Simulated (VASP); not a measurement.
**ZrO2 (Fm-3m): a series in a change of volume**

Strain engineering needs slopes: what does a change of volume do to the lattice and the band edges of ZrO2?

Calculated with VASP 6.6.1; LDA; plane waves and PAW (Zr_sv, O), in the first sound run; inputs show where later runs differ.

The database entry behind the starting cell differs from later determinations by our own check (about 0.5 % short), so it need not match the best structure at ambient conditions.

### 1. Starting point

It takes space group Fm-3m (No. 225, cubic). The conventional cell has a = 5.070 Å, b = 5.070 Å, c = 5.070 Å, α = 90.00°, β = 90.00°, γ = 90.00°. Nearest to Zr lie 8 O at 2.20 Å. Nearest to O lie 4 Zr at 2.20 Å. Farther neighbours and most contacts between anions are not listed.

Coordinates:

```xyz
3
Lattice="0.0000 2.5350 2.5350 2.5350 0.0000 2.5350 2.5350 2.5350 0.0000" Properties=species:S:1:pos:R:3 pbc="T T T"
Zr    0.0000    0.0000    0.0000
O     1.2675    1.2675    1.2675
O     3.8025    3.8025    3.8025
```

### 2. Relax the crystal, LDA

The series starts from the cell that this level prefers, so that zero strain is near zero stress.

This step took 2 runs in a row; the last is shown.

Level: LDA; plane waves and PAW (Zr_sv, O).

File INCAR:

```
SYSTEM = ZrO2
PREC = Accurate
ENCUT = 600
EDIFF = 1E-07
NELM = 120
ISMEAR = 0
SIGMA = 0.02
LREAL = .FALSE.
ALGO = Normal
GGA = CA
NBANDS = 18
LASPH = .TRUE.
LORBIT = 11
LWAVE = .FALSE.
LCHARG = .FALSE.
KPAR = 16
IBRION = 2
NSW = 40
ISIF = 3
EDIFFG = -0.005
POTIM = 0.4
```

File POSCAR:

```
ZrO2
1.0
    0.0000000000      2.5149745101      2.5149745101
    2.5149745101      0.0000000000      2.5149745101
    2.5149745101      2.5149745101      0.0000000000
Zr O
1 2
Direct
    0.0000000000      0.0000000000      0.0000000000
    0.2500000000      0.2500000000      0.2500000000
    0.7500000000      0.7500000000      0.7500000000
```

File KPOINTS:

```
Automatic mesh
0
Gamma
10 10 10
0 0 0
```

PAW data sets: Zr_sv and O (LDA family, release 64).

Run with:

```
mpirun -np 16 vasp_std
```

Log:

```text
[banner, memory and clock lines left out]
running   16 mpi-ranks, on    1 nodes
[...]
|                                                                             |
|           W    W    AA    RRRRR   N    N  II  N    N   GGGG   !!!           |
|           W    W   A  A   R    R  NN   N  II  NN   N  G    G  !!!           |
|           W    W  A    A  R    R  N N  N  II  N N  N  G       !!!           |
|           W WW W  AAAAAA  RRRRR   N  N N  II  N  N N  G  GGG   !            |
|           WW  WW  A    A  R   R   N   NN  II  N   NN  G    G                |
|           W    W  A    A  R    R  N    N  II  N    N   GGGG   !!!           |
|                                                                             |
|     For optimal performance we recommend to set                             |
|       NCORE = 2 up to number-of-cores-per-socket                            |
|     NCORE specifies how many cores store one orbital (NPAR=cpu/NCORE).      |
|     This setting can greatly improve the performance of VASP for DFT.       |
[...]
|     Unfortunately you need to use the default for GW and RPA                |
|     calculations (for HF NCORE is supported but not extensively tested      |
|     yet).                                                                   |
|                                                                             |

 LDA part: xc-table for (Slater(with rela. corr.)+CA(PZ))
 , standard interpolation
 POSCAR, INCAR and KPOINTS ok, starting setup
[...]
entering main loop
       N       E                     dE             d eps       ncg     rms          rms(c)
DAV:   1     0.200305437800E+03    0.20031E+03   -0.15678E+04  1692   0.154E+03
DAV:   2    -0.271947516729E+02   -0.22750E+03   -0.22122E+03  2100   0.379E+02
DAV:   3    -0.371103456283E+02   -0.99156E+01   -0.98775E+01  2244   0.772E+01
DAV:   4    -0.374910139006E+02   -0.38067E+00   -0.38042E+00  2378   0.116E+01
[...]
DAV:  13    -0.313726098023E+02   -0.15256E-06   -0.35160E-06  2034   0.176E-02    0.473E-03
DAV:  14    -0.313726096981E+02    0.10424E-06   -0.48204E-07  1952   0.529E-03    0.392E-03
DAV:  15    -0.313726096809E+02    0.17184E-07   -0.52323E-08   858   0.231E-03
   1 F= -.31372610E+02 E0= -.31372610E+02  d E =-.313726E+02
[...]
reached required accuracy - stopping structural energy minimisation
```

The job ended after 3.8 s (16 MPI ranks of AMD EPYC 9R45, shared host; peak memory 2.4 GiB).

Lines that name or quote the potential files are left out of all logs, and their timing lines are given in words.

Parts of OUTCAR (step 2):

```text
  Total       -0.0015828     -0.0015828     -0.0015828      0.0000000      0.0000000     -0.0000000
  in kB       -0.0797088     -0.0797088     -0.0797088      0.0000000      0.0000000     -0.0000000
  external PRESSURE =      -0.0797088 kB  Pullay stress =       0.0000000 kB

 POSITION                                       TOTAL-FORCE (eV/Angst)
 -----------------------------------------------------------------------------------
      0.00000      0.00000      0.00000        -0.000000      0.000000      0.000000
      1.25749      1.25749      1.25749         0.000000     -0.000000      0.000000
      3.77246      3.77246      3.77246        -0.000000      0.000000     -0.000000
 -----------------------------------------------------------------------------------
    total drift:                                0.000000      0.000000      0.000000

  FREE ENERGIE OF THE ION-ELECTRON SYSTEM (eV)
  ---------------------------------------------------
  free  energy   TOTEN  =       -31.3726096809 eV

  energy  without entropy=      -31.3726096809  energy(sigma->0) =      -31.37260968

 reached required accuracy - stopping structural energy minimisation

[... 3 further parts left out ...]
[key lines of the parts left out:]
E-fermi :   7.5500
```

Numbers from this step:

| Quantity | Value |
| --- | --- |
| energy(sigma→0) of the program | -31.3726 eV |
| stress, compression positive | xx, yy, zz -0.01, -0.01, -0.01 GPa |
| volume | 31.815 Å³ |
| ionic steps | 1 |

### 3. Relax at fixed volume, LDA

One member in full: the volume is scaled by 1.04, and shape and atoms relax at that volume.

Level: LDA; plane waves and PAW (Zr_sv, O).

INCAR, as its differences from that of step 2:

```diff
@@ -15,7 +15,7 @@
 LCHARG = .FALSE.
-KPAR = 16
+KPAR = 4
 IBRION = 2
 NSW = 40
-ISIF = 3
-EDIFFG = -0.005
+ISIF = 4
+EDIFFG = -0.004
 POTIM = 0.4
```

File POSCAR:

```
ZrO2
1.0
    0.0000000000      2.5480700753      2.5480700753
    2.5480700753      0.0000000000      2.5480700753
    2.5480700753      2.5480700753      0.0000000000
Zr O
1 2
Direct
    0.0000000000      0.0000000000      0.0000000000
    0.2500000000      0.2500000000      0.2500000000
    0.7500000000      0.7500000000      0.7500000000
```

KPOINTS is that of step 2.

Run with:

```
mpirun -np 4 vasp_std
```

Log:

```text
[banner, memory and clock lines left out]
running    4 mpi-ranks, on    1 nodes
[...]
LDA part: xc-table for (Slater(with rela. corr.)+CA(PZ))
 , standard interpolation
 POSCAR, INCAR and KPOINTS ok, starting setup
[...]
entering main loop
       N       E                     dE             d eps       ncg     rms          rms(c)
DAV:   1     0.200080082679E+03    0.20008E+03   -0.15707E+04  1692   0.153E+03
DAV:   2    -0.273287173981E+02   -0.22741E+03   -0.22148E+03  2060   0.378E+02
DAV:   3    -0.372159302233E+02   -0.98872E+01   -0.98441E+01  2282   0.761E+01
DAV:   4    -0.375371724654E+02   -0.32124E+00   -0.32104E+00  2362   0.105E+01
[...]
DAV:  12    -0.313363882215E+02    0.42406E-04   -0.17390E-04  1776   0.116E-01    0.977E-03
DAV:  13    -0.313363875698E+02    0.65171E-06   -0.34311E-06  2024   0.178E-02    0.278E-03
DAV:  14    -0.313363875312E+02    0.38530E-07   -0.44405E-07  1920   0.490E-03
   1 F= -.31336388E+02 E0= -.31336388E+02  d E =-.313364E+02
[...]
reached required accuracy - stopping structural energy minimisation
```

The job ended after 9.2 s (4 MPI ranks; peak memory 0.55 GiB; 23 s of CPU time).

Parts of OUTCAR (step 3):

```text
  Total       -2.0250706     -2.0250706     -2.0250706      0.0000000      0.0000000      0.0000000
  in kB      -98.0588175    -98.0588175    -98.0588175      0.0000000      0.0000000      0.0000000
  external PRESSURE =     -98.0588175 kB  Pullay stress =       0.0000000 kB

 POSITION                                       TOTAL-FORCE (eV/Angst)
 -----------------------------------------------------------------------------------
      0.00000      0.00000      0.00000         0.000000     -0.000000     -0.000000
      1.27404      1.27404      1.27404        -0.000000     -0.000000     -0.000000
      3.82211      3.82211      3.82211         0.000000      0.000000      0.000000
 -----------------------------------------------------------------------------------
    total drift:                                0.000000     -0.000000      0.000000

  FREE ENERGIE OF THE ION-ELECTRON SYSTEM (eV)
  ---------------------------------------------------
  free  energy   TOTEN  =       -31.3363875312 eV

  energy  without entropy=      -31.3363875312  energy(sigma->0) =      -31.33638753

[... 2 parts as in an earlier step ...]

[... 2 further parts left out ...]
[key lines of the parts left out:]
E-fermi :   7.1208
```

Read from the output:

```
energy(sigma→0) of the program : -31.3364 eV
stress, compression positive   : xx, yy, zz -9.81, -9.81, -9.81 GPa
ionic steps                    : 1
```

[end of part 1 of 3]

[Lines on the potential files, build, host, timing and source positions are cut from VASP's logs without a mark.]

[Logs are printed without paths, hosts, clocks, repeated set-up lines and the standing remarks that a program may print on its own settings, such as how far it seeks lower states.]

[Hosts, paths, dates, database ids (printed as entryN), source tags and the programs' standing remarks are cut or masked in the printed files.]

[In band tables of VASP the shares of atoms and orbitals are scaled to a sum of 1 inside the atoms' spheres.]
